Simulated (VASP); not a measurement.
# BeAl31HO48 (a cell with a defect) in VASP: a series of runs

Runs on BeAl31HO48 (a cell with a defect). Level: HSE06. Tasks: single point.

Everything below comes from runs of VASP 6.6.1. Logs are shortened: lines on timing, memory, paths and dates and some standing lists are left out, and cuts for length are marked.

**1. The cell of the first run**

The cell holds a defect, 81 atoms: a = 10.362 Å, b = 10.362 Å, c = 10.362 Å, α = 55.30°, β = 55.30°, γ = 55.30°.

**2. Single point, HSE06**

Input file POSCAR:

```
BeAl31HO48
1.0
    4.8087130800      2.7763117900      8.7490035400
   -4.8087130800      2.7763117900      8.7490035400
    0.0000000000     -5.5526235900      8.7490035400
Al Be O H
31 1 48 1
Direct
    0.1759796494      0.1731864755      0.1806513323
    0.0712141867      0.0753491929      0.0771837884
    0.3196909395      0.3336355891      0.3341884569
    0.1702046209      0.1750692490      0.6807936025
    0.0717293853      0.0772197392      0.5750895681
    0.3231760458      0.3219447002      0.8341491103
    0.4244092069      0.4287455369      0.9297218927
    0.1717360623      0.6784659839      0.1779169089
    0.0722911682      0.5751927256      0.0765162867
    0.3255825853      0.8183368310      0.3274648729
    0.4226544119      0.9308751994      0.4271021442
    0.1677744372      0.6837341612      0.6802394486
    0.0736437836      0.5758684301      0.5681548203
    0.3213758086      0.8256635049      0.8263105519
    0.4231159901      0.9293354059      0.9263579873
    0.6731434372      0.1788566636      0.1781665977
    0.5720043658      0.0758850458      0.0773754818
    0.8296429491      0.3241105693      0.3239805790
    0.9243097815      0.4288910227      0.4284484431
    0.6743989874      0.1782418132      0.6769661649
    0.5680320804      0.0803944300      0.5738300223
    0.8214825612      0.3271346263      0.8259261060
    0.9268924350      0.4273283136      0.9261851570
    0.6767869724      0.6769425701      0.1770504495
    0.5727522564      0.5821571621      0.0677669189
    0.8202343789      0.8265858714      0.3256558803
    0.9227615240      0.9270569986      0.4287198513
    0.6725496913      0.6795558236      0.6765638586
    0.5712617046      0.5749242680      0.5758468953
    0.8205004819      0.8272367850      0.8251407328
    0.9226063920      0.9282449300      0.9283945280
    0.5083467207      0.4257717400      0.3645078494
    0.2763386646      0.4744638171      0.1263510206
    0.1212374814      0.2785348028      0.4759860848
    0.4688554071      0.1303513953      0.2813545860
    0.2211164313      0.0270298760      0.3786110534
    0.3732076969      0.2227343300      0.0317470635
    0.0282848011      0.3747022702      0.2240397499
    0.2730995697      0.4516879429      0.6376741610
    0.1238523911      0.2766421368      0.9770199039
    0.4708758992      0.1275960376      0.7791049889
    0.2184248181      0.0293831507      0.8786433194
    0.3660183087      0.2201101208      0.5388854326
    0.0237639133      0.3769164870      0.7246023768
    0.2782065359      0.9702826526      0.1283440943
    0.1253826135      0.7744318625      0.4757425483
    0.4792609046      0.6219087260      0.2758527249
    0.2062588094      0.5340168654      0.3743926215
    0.3724515177      0.7248899426      0.0285178406
    0.0238933648      0.8780421811      0.2240402290
    0.2740395910      0.9712135652      0.6286217495
    0.1220826586      0.7802227247      0.9733340159
    0.4692192785      0.6271111976      0.7797915890
    0.2197093720      0.5294922092      0.8752516187
    0.3714208700      0.7180063347      0.5316608344
    0.0235982556      0.8794752593      0.7235562487
    0.7803328357      0.4732081387      0.1249271684
    0.6284334824      0.2815572899      0.4661662285
    0.9725109499      0.1236836166      0.2814377312
    0.7183848896      0.0311754453      0.3769327303
    0.8726368885      0.2243747428      0.0303404249
    0.5309430170      0.3791883178      0.2241916033
    0.7748770284      0.4747114930      0.6269509452
    0.6226256782      0.2812023302      0.9746455536
    0.9682086042      0.1268035910      0.7815348572
    0.7188049895      0.0305208803      0.8774862111
    0.8731623718      0.2237932582      0.5299742226
    0.5258397318      0.3758167888      0.7248697066
    0.7744734852      0.9747065514      0.1269993849
    0.6205899656      0.7806309440      0.4741481809
    0.9653625618      0.6291676988      0.2775091648
    0.7213807675      0.5291475737      0.3766503101
    0.8735467251      0.7242331944      0.0281646994
    0.5263342206      0.8757941088      0.2251044961
    0.7754352529      0.9753797396      0.6261048059
    0.6233302894      0.7808955512      0.9714409707
    0.9720174241      0.6274028666      0.7783155905
    0.7200541990      0.5316898498      0.8748610833
    0.8706635627      0.7258062097      0.5294471361
    0.5248751432      0.8781392013      0.7232798053
    0.3143731467      0.3589127102      0.6008797028
```

Input file INCAR.step1:

```
PREC = Accurate ; ENCUT = 520
EDIFF = 1E-5 ; ISMEAR = -1
SIGMA = 0.01 ; LREAL = Auto
LASPH = True ; NELM = 100
ALGO = Normal ; ISIF = 2
LWAVE = True ; LCHARG = False
GGA = PE ; NBANDS = 238
LUSENCCL = False
```

Input file INCAR.step2:

```
PREC = Accurate ; ENCUT = 520
EDIFF = 1E-6 ; ISMEAR = -1
SIGMA = 0.01 ; LREAL = Auto
LASPH = True ; NELM = 100
ALGO = Normal ; ISIF = 2
LWAVE = False ; LCHARG = False
GGA = PE ; LHFCALC = True
HFSCREEN = 0.2079 ; PRECFOCK = Fast
ISTART = 1 ; NBANDS = 238
LUSENCCL = False
```

Input file KPOINTS:

```
Automatic mesh
0
Gamma
  1 1 1
```

Potentials or basis: VASP PAW PBE potentials, release 64 (Al, Be, O, H).

On the command line:

```console
cat potpaw_PBE.64/Al/POTCAR potpaw_PBE.64/Be/POTCAR potpaw_PBE.64/O/POTCAR potpaw_PBE.64/H/POTCAR > POTCAR
cp INCAR.step1 INCAR
mpirun -np 1 vasp_gam > vasp.out
cp INCAR.step2 INCAR
mpirun -np 1 vasp_gam > vasp.out
```

OUTCAR:

```text
PREC = Accurate
   ENCUT = 520
   EDIFF = 1E-6
   ISMEAR = -1
   LREAL = Auto
   LASPH = True
   NELM = 100
   ISIF = 2
   GGA = PE
   LHFCALC = True
   HFSCREEN = 0.2079
   PRECFOCK = Fast
   ISTART = 1

 ion  position               nearest neighbor table
   1  0.176  0.173  0.181-  36 1.86  37 1.88  38 1.88  59 1.98  45 1.99  40 1.99   2 2.68  18 2.78
                             6 2.78  10 2.84   5 3.23  17 3.24   9 3.28
   2  0.071  0.075  0.077-  50 1.87  42 1.87  61 1.88  40 1.98  59 1.98  45 2.01   1 2.68  27 2.82
                            23 2.82  15 2.82   8 3.25   4 3.25  16 3.25
   3  0.320  0.334  0.334-  48 1.87  34 1.91  33 1.94  35 1.94  43 1.95  62 2.01   8 2.78   4 2.80
                            32 2.83  16 2.85  19 3.26  11 3.32   7 3.32  13 3.36
   4  0.170  0.175  0.681-  43 1.84  42 1.87  44 1.89  65 1.96  34 1.98  51 1.99   5 2.64  22 2.80
                             3 2.80  14 2.80   2 3.25  21 3.26  13 3.27
   5  0.072  0.077  0.575-  67 1.87  36 1.87  56 1.87  34 1.96  51 1.98  65 2.00   4 2.64  11 2.81
                            19 2.81  31 2.83  12 3.22   1 3.23  20 3.25
   6  0.323  0.322  0.834-  40 1.87  39 1.87  41 1.88  37 1.93  54 1.96  68 1.98   7 2.66   1 2.78
                            20 2.82  12 2.90  15 3.23  23 3.25
   7  0.424  0.429  0.930-  33 1.86  64 1.86  53 1.87  37 2.01  68 2.01  54 2.02   6 2.66   9 2.82
                            17 2.82  29 2.83  14 3.24  22 3.24   3 3.32
   8  0.172  0.678  0.178-  48 1.81  50 1.88  49 1.89  33 1.99  52 1.99  71 2.01   9 2.66   3 2.78
                            26 2.82  14 2.82  13 3.19   2 3.25  25 3.28
   9  0.072  0.575  0.077-  38 1.88  73 1.88  54 1.89  71 1.97  33 1.99  52 1.99   8 2.66  19 2.82
                             7 2.82  31 2.83  24 3.23  12 3.24   1 3.28
  10  0.326  0.818  0.327-  46 1.88  47 1.88  45 1.88  55 1.96  74 2.00  36 2.03  11 2.71  24 2.81
                            12 2.82   1 2.84  15 3.27  27 3.29
  11  0.423  0.931  0.427-  51 1.87  70 1.87  35 1.88  36 1.97  74 1.99  55 2.07  10 2.71  17 2.80
                             5 2.81  29 2.85  26 3.25  14 3.26   3 3.32
  12  0.168  0.684  0.680-  56 1.84  55 1.87  54 1.87  77 1.95  46 1.97  39 2.20  13 2.75  30 2.78
                            10 2.82   6 2.90   5 3.22   9 3.24  29 3.29
  13  0.074  0.576  0.568-  48 1.81  79 1.88  44 1.90  46 1.97  39 2.01  77 2.05  12 2.75  27 2.81
                            23 2.86   8 3.19  28 3.27   4 3.27   3 3.36
  14  0.321  0.826  0.826-  51 1.87  53 1.87  52 1.88  49 1.98  80 1.99  42 1.99  15 2.67   4 2.80
                            28 2.81   8 2.82   7 3.24  31 3.26  11 3.26
  15  0.423  0.929  0.926-  41 1.88  45 1.88  76 1.88  42 1.98  80 1.98  49 1.99  14 2.67  25 2.78
                             2 2.82  21 2.82   6 3.23  30 3.25  10 3.27
  16  0.673  0.179  0.178-  60 1.87  61 1.88  62 1.88  35 1.97  64 1.98  69 1.99  17 2.67  26 2.82
                            22 2.82   3 2.85  21 3.23   2 3.25  25 3.29
  17  0.572  0.076  0.077-  37 1.87  66 1.88  74 1.88  69 1.97  64 2.00  35 2.01  16 2.67  11 2.80
                            31 2.81   7 2.82   1 3.24  24 3.26  20 3.27
  18  0.830  0.324  0.324-  59 1.87  58 1.88  57 1.89  38 1.94  67 1.97  72 1.99  19 2.66  32 2.70
                             1 2.78  24 2.83  20 2.83  27 3.26  23 3.26
[... 375 lines left out ...]
   ENCUT4O =  -1.0   cutoff for four orbital integrals eV
   NKREDX  =     1    reduce k-point grid by
   NKREDY  =     1    reduce k-point grid by
   NKREDZ  =     1    reduce k-point grid by
   AEXX    =    0.2500 exact exchange contribution
   HFSCREEN=    0.2079 screening length (either q_TF or 0.3 A-1)
   HFSCREENC=   0.2079 screening length for correlation (either q_TF or 0.3 A-1)
   ENCUTFOCK=  -1.0 apply spherical cutoff to Coloumb kernel
   IVDW    =     0    specifies the selected vdW correction
   LEPSILON=     F    determine dielectric tensor
   LRPA    =     F    only Hartree local field effects (RPA)
 non-spin polarized calculation
  energy-cutoff  :      520.00
  volume of cell :      700.82
 maximum number of plane-waves:      9404
 NGX is ok and might be reduce to    80
  NGX = 40; NGY = 40; NGZ = 40

 number of electron     383.9999997 magnetization

 Free energy of the ion-electron system (eV)
  ---------------------------------------------------
  ext. energy  EPLUGINS =         0.00000000
  ---------------------------------------------------
  free energy    TOTEN  =      -722.81647870 eV

  energy without entropy =     -722.81647870  energy(sigma->0) =     -722.81647870

 E-fermi :   4.9458     XC(G=0):  -9.4388

 val. band max:        4.6753269941   @ k =   0.0000   0.0000   0.0000
 cond. band min:      12.1066891032   @ k =   0.0000   0.0000   0.0000
 fundamental gap:      7.4313621091
 Fermi energy:         4.9458086623

 k-point     1 :       0.0000    0.0000    0.0000
  band No.  band energies     occupation
      1     -16.3032      2.00000
      2     -15.7014      2.00000
      3     -15.2440      2.00000
      4     -15.2310      2.00000
      5     -15.1400      2.00000
      6     -15.1280      2.00000
[... 196 lines left out ...]
    203      15.5866      0.00000
    204      15.6101      0.00000
 [bands above 204 left out]

------------------------ aborting loop because EDIFF is reached ----------------------------------------

  FORCE on cell =-STRESS in cart. coord.  units (eV):
  Direction    XX          YY          ZZ          XY          YZ          ZX
  --------------------------------------------------------------------------------------
  -------------------------------------------------------------------------------------
  Total      -35.0970847    -32.7260649    -34.0057191      1.6559117      0.5541727      3.0012362
  in kB      -80.2369996    -74.8165062    -77.7419803      3.7856530      1.2669188      6.8612590
  external PRESSURE =     -77.5984954 kB  Pullay stress =       0.0000000 kB

 VOLUME and BASIS-vectors are now :
 -----------------------------------------------------------------------------
  energy-cutoff  :      520.00
  volume of cell :      700.82
      direct lattice vectors                 reciprocal lattice vectors
     4.808713080  2.776311790  8.749003540     0.103977923  0.060031682  0.038099577
    -4.808713080  2.776311790  8.749003540    -0.103977923  0.060031682  0.038099577
     0.000000000 -5.552623590  8.749003540     0.000000000 -0.120063364  0.038099577

 POSITION                                       TOTAL-FORCE (eV/Angst)
 -----------------------------------------------------------------------------------
      0.01343     -0.03369      4.63537         0.000316     -0.000932      0.017868
     -0.01988     -0.02167      1.95756        -0.000420     -0.002088     -0.018522
     -0.06706     -0.04178      8.63977         0.003865      0.005294     -0.013679
     -0.02339     -2.82160      8.97707        -0.002671     -0.007130      0.010643
     -0.02640     -2.77973      6.33462         0.000587     -0.003109     -0.021707
      0.00592     -2.84066     12.94214        -0.010909      0.003709     -0.005625
[... 73 lines left out ...]
     -1.69875     -0.12090     18.60296         0.004373      0.006659      0.001623
     -0.21418     -1.46721     11.14768         0.078321      0.021703     -0.093609
 -----------------------------------------------------------------------------------
    total drift:                               -0.015131     -0.011689      0.031345

  FREE ENERGIE OF THE ION-ELECTRON SYSTEM (eV)
  ---------------------------------------------------
  free  energy   TOTEN  =      -722.8164786981 eV

  energy  without entropy=     -722.8164786981  energy(sigma->0) =     -722.81647870
```

Wall time 11 min (1 × NVIDIA H100 80GB with 1 thread of Intel Xeon Platinum 8481C at 2.70GHz (Sapphire Rapids), shared host); peak memory 1.7 GiB.

Results:

```
Free energy            : -722.8165 eV
Pressure               : -7.8 GPa
Largest force          : 0.124 eV/Å
Band gap on the k mesh : 7.43 eV
```

Forces in eV/Å, atoms in the order of the input:
```
Al   0.000 -0.001  0.018
Al   0.000 -0.002 -0.019
Al   0.004  0.005 -0.014
Al  -0.003 -0.007  0.011
Al   0.001 -0.003 -0.022
Al  -0.011  0.004 -0.006
Al   0.003  0.000  0.017
Al  -0.004  0.016  0.016
Al   0.002 -0.001 -0.021
Al   0.005 -0.002 -0.022
Al   0.001 -0.001  0.012
Al   0.019  0.001  0.002
Al  -0.002  0.001 -0.005
Al   0.000  0.000 -0.020
Al   0.000  0.001  0.018
Al  -0.002  0.003  0.015
Al  -0.001  0.001 -0.020
Al   0.006  0.001 -0.014
Al   0.001  0.003  0.017
Al   0.003  0.002  0.015
Al   0.002  0.003 -0.011
Al  -0.002 -0.002 -0.021
Al   0.000  0.002  0.020
Al  -0.003  0.003  0.023
Al  -0.001  0.002 -0.021
Al   0.001  0.000 -0.018
Al   0.004 -0.001  0.019
Al   0.002  0.002  0.017
Al  -0.004  0.001 -0.020
Al   0.000  0.001 -0.017
Al   0.001  0.003  0.015
Be  -0.019 -0.032  0.007
O    0.007 -0.001 -0.001
O   -0.003  0.005  0.001
O   -0.012 -0.004  0.007
O   -0.007 -0.001  0.001
O    0.005 -0.007  0.000
O    0.003  0.006  0.001
O   -0.060 -0.016  0.075
O   -0.003  0.006 -0.001
O   -0.005 -0.008  0.002
O   -0.009  0.000  0.003
O    0.000  0.002  0.019
O    0.007  0.006  0.002
O    0.009  0.000  0.002
O   -0.011  0.010 -0.002
O   -0.017  0.003  0.014
O    0.004 -0.009  0.006
O    0.001 -0.008 -0.004
O    0.006  0.007  0.000
O    0.007 -0.001 -0.001
O   -0.004  0.005  0.001
O   -0.004 -0.006  0.001
O   -0.010 -0.002  0.003
O    0.003 -0.004 -0.001
O   -0.004  0.006  0.005
O    0.007 -0.003  0.000
O    0.009 -0.005  0.008
O   -0.003 -0.006 -0.001
O   -0.008 -0.003  0.001
O    0.003 -0.006  0.002
O    0.012  0.017 -0.025
O    0.007  0.000  0.000
O   -0.002  0.006  0.000
O   -0.004 -0.004  0.003
O   -0.007 -0.001  0.001
O    0.003 -0.007  0.000
O    0.005  0.004  0.000
O    0.008  0.002  0.002
O   -0.006  0.006 -0.002
O   -0.004 -0.006 -0.001
O   -0.008 -0.001  0.000
O    0.003 -0.006  0.002
O    0.003  0.006 -0.001
O    0.006  0.000 -0.002
O   -0.004  0.006  0.000
O   -0.004 -0.008 -0.002
O   -0.004 -0.002 -0.002
O    0.000 -0.008 -0.001
O    0.004  0.007  0.002
H    0.078  0.022 -0.094
```

Levels at points of the mesh, in eV from the valence-band top:
```
           k point  band 188  band 189  band 190  band 191  band 192  band 193  band 194  band 195  band 196  band 197
(0.00, 0.00, 0.00)     -0.48     -0.35     -0.31     -0.26      0.00      7.43      9.68     10.01     10.07     10.52
```

Caveat: the k points lie up to 0.79 Å⁻¹ apart; the PAW data sets were made with another functional, which shifts forces and pressure a little.

[end of part 1 of 2]
